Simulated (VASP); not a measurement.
# MgTl (R-3m) in VASP: notebook, part 3 of 3

VASP 6.6.1. The steps go on from the part before.

## 5. Single point, PBEsol

The input, INCAR:

```
ALGO     = Fast           # electronic algorithm
EDIFF    = 1E-7           # SCF threshold, eV
ENCUT    = 520            # plane-wave cutoff, eV
GGA      = PS             # functional
ISIF     = 2              # what is computed and relaxed
ISMEAR   = 0              # smearing method
LASPH    = True           # aspherical terms in the spheres
LCHARG   = False          # write CHGCAR
LREAL    = False          # projectors in reciprocal space
LWAVE    = False          # write WAVECAR
NBANDS   = 14             # bands
NELM     = 60             # most SCF steps
PREC     = Accurate       # precision mode
SIGMA    = 0.15           # smearing width, eV
```

The input, KPOINTS:

```
k-points
0
Gamma
  14 14 14
```

The input, POSCAR:

```
MgTl
1.0
    3.7351331801     -0.5746358739     -0.5746358739
   -0.5746358739      3.7351331801     -0.5746358739
   -0.5746358739     -0.5746358739      3.7351331801
Mg Tl
1 1
Direct
    0.0000000000      0.0000000000      0.0000000000
    0.5000000000      0.5000000000      0.5000000000
```

Potentials or basis: VASP PAW PBE potentials, release 64 (Mg, Tl_d).

Command:

```sh
cat potpaw_PBE.64/Mg/POTCAR potpaw_PBE.64/Tl_d/POTCAR > POTCAR
mpirun -np 1 vasp_std > vasp.out
```

OUTCAR:

```text
EDIFF = 1E-7
   ENCUT = 520
   GGA = PS
   ISIF = 2
   ISMEAR = 0
   LASPH = True
   LREAL = False
   NELM = 60
   PREC = Accurate

 ion  position               nearest neighbor table
   1  0.000  0.000  0.000-   2 2.24   2 2.24   2 3.60   2 3.60   2 3.60   2 3.60   2 3.60   2 3.60

   2  0.500  0.500  0.500-   1 2.24   1 2.24   1 3.60   1 3.60   1 3.60   1 3.60   1 3.60   1 3.60

  LATTYP: Found a trigonal (rhomboedric) cell.
 ALAT       =     3.8225165334
 COS(alpha) =    -0.2711864407

  Lattice vectors:

 A1 = (   3.7351331801,  -0.5746358739,  -0.5746358739)
 A2 = (  -0.5746358739,   3.7351331801,  -0.5746358739)
 A3 = (  -0.5746358739,  -0.5746358739,   3.7351331801)

Analysis of symmetry for initial positions (statically):
=====================================================================
 Subroutine PRICEL returns:
 Original cell was already a primitive cell.

 Routine SETGRP: Setting up the symmetry group for a
 trigonal (rhombohedral) supercell.

 Subroutine GETGRP returns: Found 12 space group operations
 (whereof 12 operations were pure point group operations)
 out of a pool of 12 trial point group operations.

The static configuration has the point symmetry D_3d.

Analysis of symmetry for dynamics (positions and initial velocities):
=====================================================================
 Subroutine PRICEL returns:
 Original cell was already a primitive cell.

 Routine SETGRP: Setting up the symmetry group for a
 trigonal (rhombohedral) supercell.

 Subroutine GETGRP returns: Found 12 space group operations
 (whereof 12 operations were pure point group operations)
 out of a pool of 12 trial point group operations.

The dynamic configuration has the point symmetry D_3d.

 Subroutine INISYM returns: Found 12 space group operations
 (whereof 12 operations are pure point group operations),
 and found     1 'primitive' translations

----------------------------------------------------------------------------------------
[... 123 lines left out ...]
   LRPA    =     F    only Hartree local field effects (RPA)
 non-spin polarized calculation
 RMM-DIIS sequential band-by-band and
 Gauss-broadening in eV      SIGMA  =   0.15
  energy-cutoff  :      520.00
  volume of cell :       48.03
 maximum number of plane-waves:      1320
   NGX = 15   NGY = 15   NGZ = 15

 number of electron      14.9999999 magnetization

 Free energy of the ion-electron system (eV)
  ---------------------------------------------------
  ext. energy  EPLUGINS =         0.00000000
  ---------------------------------------------------
  free energy    TOTEN  =        -1.87426759 eV

  energy without entropy =       -1.86190080  energy(sigma->0) =       -1.86808420

 E-fermi :   5.1916     XC(G=0):  -9.7050

 val. band max:        5.1735874108   @ k =  -0.4286   0.3571   0.3571
 cond. band min:       5.1976401431   @ k =   0.5000   0.1429   0.1429
 fundamental gap:      0.0240527323
 Fermi energy:         5.1915908092

 k-point     1 :       0.0000    0.0000    0.0000
  band No.  band energies     occupation
      1      -7.6189      2.00000
      2      -7.1340      2.00000
      3      -7.1340      2.00000
      4      -6.6282      2.00000
      5      -6.6282      2.00000
      6      -4.2897      2.00000
      7       6.9963      0.00000
      8       9.8843      0.00000
      9      10.3854      0.00000
     10      10.3854      0.00000
     11      11.7660      0.00000
     12      11.7660      0.00000
     13      12.3637      0.00000
     14      12.3637      0.00000
[... 377 lines left out ...]
      1      -7.4383      2.00000
      2      -7.0915      2.00000
      3      -7.0871      2.00000
      4      -6.6530      2.00000
      5      -6.5827      2.00000
      6      -2.7935      2.00000
      7       2.4931      2.00000
      8       5.7753      0.00000
      9       8.0658      0.00000
     10      10.7827      0.00000
     11      12.5567      0.00000
     12      13.8953      0.00000
     13      15.1730      0.00000
     14      16.7918      0.00000

 [... further k-points ...]

------------------------ aborting loop because EDIFF is reached ----------------------------------------

  FORCE on cell =-STRESS in cart. coord.  units (eV):
  Direction    XX          YY          ZZ          XY          YZ          ZX
  --------------------------------------------------------------------------------------
  -------------------------------------------------------------------------------------
  Total        6.7761467      6.7761467      6.7761467      8.4341534      8.4341534      8.4341534
  in kB      226.0373118    226.0373118    226.0373118    281.3447609    281.3447609    281.3447609
  external PRESSURE =     226.0373118 kB  Pullay stress =       0.0000000 kB

 VOLUME and BASIS-vectors are now :
 -----------------------------------------------------------------------------
  energy-cutoff  :      520.00
  volume of cell :       48.03
      direct lattice vectors                 reciprocal lattice vectors
     3.735133180 -0.574635874 -0.574635874     0.283593438  0.051562443  0.051562443
    -0.574635874  3.735133180 -0.574635874     0.051562443  0.283593438  0.051562443
    -0.574635874 -0.574635874  3.735133180     0.051562443  0.051562443  0.283593438

 POSITION                                       TOTAL-FORCE (eV/Angst)
 -----------------------------------------------------------------------------------
      0.00000      0.00000      0.00000        -0.000000      0.000000     -0.000000
      1.29293      1.29293      1.29293         0.000000     -0.000000      0.000000
 -----------------------------------------------------------------------------------
    total drift:                               -0.000000      0.000000      0.000000

  FREE ENERGIE OF THE ION-ELECTRON SYSTEM (eV)
  ---------------------------------------------------
  free  energy   TOTEN  =        -1.8742675925 eV

  energy  without entropy=       -1.8619008003  energy(sigma->0) =       -1.86808420
```

OSZICAR:

```text
N       E                     dE             d eps       ncg     rms          rms(c)
DAV:   1     0.598991139022E+02    0.59899E+02   -0.72903E+03  8328   0.901E+02
DAV:   2    -0.923959846550E+00   -0.60823E+02   -0.58740E+02  9630   0.201E+02
DAV:   3    -0.197339525253E+01   -0.10494E+01   -0.10474E+01  9810   0.234E+01
DAV:   4    -0.198024126644E+01   -0.68460E-02   -0.68456E-02  9768   0.206E+00
DAV:   5    -0.198035230875E+01   -0.11104E-03   -0.11104E-03 10038   0.251E-01    0.287E+00
RMM:   6    -0.190112860261E+01    0.79224E-01   -0.83846E-02  8084   0.214E+00    0.170E+00
RMM:   7    -0.187595619597E+01    0.25172E-01   -0.49478E-02  8297   0.187E+00    0.629E-01
RMM:   8    -0.187427054714E+01    0.16856E-02   -0.82895E-03  8272   0.734E-01    0.492E-02
RMM:   9    -0.187427475695E+01   -0.42098E-05   -0.15337E-03  8921   0.312E-01    0.583E-02
RMM:  10    -0.187426461333E+01    0.10144E-04   -0.24225E-04  9064   0.120E-01    0.846E-03
RMM:  11    -0.187426799169E+01   -0.33784E-05   -0.44820E-05  9807   0.472E-02    0.577E-03
RMM:  12    -0.187426765750E+01    0.33419E-06   -0.23525E-06  9580   0.111E-02    0.277E-03
RMM:  13    -0.187426759250E+01    0.64996E-07   -0.52330E-07  8327   0.567E-03
   1 F= -.18742676E+01 E0= -.18680842E+01  d E =-.123668E-01
```

stdout:

```text
POSCAR found type information on POSCAR MgTl
 POSCAR found :  2 types and       2 ions
 scaLAPACK will be used
 -----------------------------------------------------------------------------
|                                                                             |
|                                                                             |
|     You enforced a specific xc type in the INCAR file but a different       |
|     I HOPE YOU KNOW WHAT YOU ARE DOING!                                     |
|                                                                             |
 -----------------------------------------------------------------------------

 LDA part: xc-table for (Slater+PW92), standard interpolation
 POSCAR, INCAR and KPOINTS ok, starting setup
 FFT: planning ... GRIDC
 FFT: planning ... GRID_SOFT
 FFT: planning ... GRID
 WAVECAR not read
 entering main loop
```

Wall time 63 s (1 thread of Intel Xeon 6975P-C (Granite Rapids), shared host); peak memory 0.32 GiB.

Results:

| Item | Value |
| --- | --- |
| Free energy | -1.8743 eV |
| Pressure | 22.6 GPa |

Caveat: the PAW data sets were made with another functional, which shifts forces and pressure a little; spin-orbit coupling is left out, which moves the levels of the heavy elements.

## 6. Single point, PBEsol

The input, INCAR:

```
SYSTEM = MgTl
ALGO = Fast ; EDIFF = 1E-6
ENCUT = 520 ; GGA = PS
ISIF = 2 ; ISMEAR = 0
LASPH = .True. ; LCHARG = .True.
LELF = .True. ; LREAL = .False.
LVHAR = .True. ; LWAVE = .False.
NBANDS = 14 ; NELM = 100
PREC = Accurate ; SIGMA = 0.15
```

The input, KPOINTS:

```
k-points
0
Gamma
  14 14 14
  0 0 0
```

The input, POSCAR:

```
MgTl
1.0
    3.6454827307     -0.1918675121     -0.1918675121
   -0.1918675121      3.6454827307     -0.1918675121
   -0.1918675121     -0.1918675121      3.6454827307
Mg Tl
1 1
Direct
    0.0000000000      0.0000000000      0.0000000000
    0.5000000000      0.5000000000      0.5000000000
```

Potentials or basis: VASP PAW PBE potentials, release 64 (Mg, Tl_d).

Command:

```sh
cat potpaw_PBE.64/Mg/POTCAR potpaw_PBE.64/Tl_d/POTCAR > POTCAR
mpirun -np 1 vasp_std > vasp.out
```

Run time: 58 s. Hardware: 1 thread of Intel Xeon 6975P-C (Granite Rapids), shared host; peak memory 0.33 GiB.

The run converged. Its results:

| Quantity | Value |
| --- | --- |
| Free energy | -4.4519 eV |
| Pressure | 0.4 GPa |

Stress tensor (GPa, compression positive):
```
0.45 2.18 2.18
2.18 0.45 2.18
2.18 2.18 0.45
```

Levels at points of the mesh, in eV from the Fermi level:
| k point | band 6 | band 7 | band 8 | band 9 | band 10 | band 11 |
| --- | --- | --- | --- | --- | --- | --- |
| (0.00, 0.00, 0.00) | -9.55 | 1.86 | 3.00 | 3.00 | 3.66 | 5.49 |
| (0.50, 0.00, 0.00) | -7.34 | -4.79 | 4.00 | 4.43 | 5.24 | 6.86 |
| (0.50, 0.50, 0.00) | -5.59 | -2.89 | -2.05 | 0.11 | 6.26 | 7.34 |
| (0.50, 0.50, 0.50) | -3.94 | -0.55 | -0.55 | -0.15 | 1.74 | 1.74 |

Caveat: the PAW data sets were made with another functional, which shifts forces and pressure a little; spin-orbit coupling is left out, which moves the levels of the heavy elements.

## 7. Overview

```tsv
cell	further INCAR settings	gap on the mesh (eV)	pressure (GPa)
a = 3.966 Å, angles 109.5°, 2 atoms	ALGO = Fast; EDIFF = 1e-06; NBANDS = 14	none	49.6
a = 3.723 Å, angles 101.4°, 2 atoms	ALGO = Fast; EDIFF = 1e-07; NBANDS = 14	none	7.5
a = 3.738 Å, angles 75.7°, 2 atoms	ALGO = Fast; EDIFF = 1e-06; NBANDS = 14	none	1.4
a = 3.823 Å, angles 105.7°, 2 atoms	ALGO = Fast; EDIFF = 1e-07; NBANDS = 14	none	22.6
a = 3.656 Å, angles 95.9°, 2 atoms	ALGO = Fast; EDIFF = 1e-06; NBANDS = 14	none	0.4
```

Alike in all rows: task single point; level PBEsol; potentials or basis VASP PAW PBE potentials, release 64 (Mg, Tl_d); no spin polarisation; k mesh 14 × 14 × 14; cutoff (eV) 520; smearing gaussian 0.15 eV.

Caveats: the PAW data sets were made with another functional, which shifts forces and pressure a little; spin-orbit coupling is left out, which moves the levels of the heavy elements.

Total energies depend on the potentials used, so only differences within one code and one set of settings carry meaning.
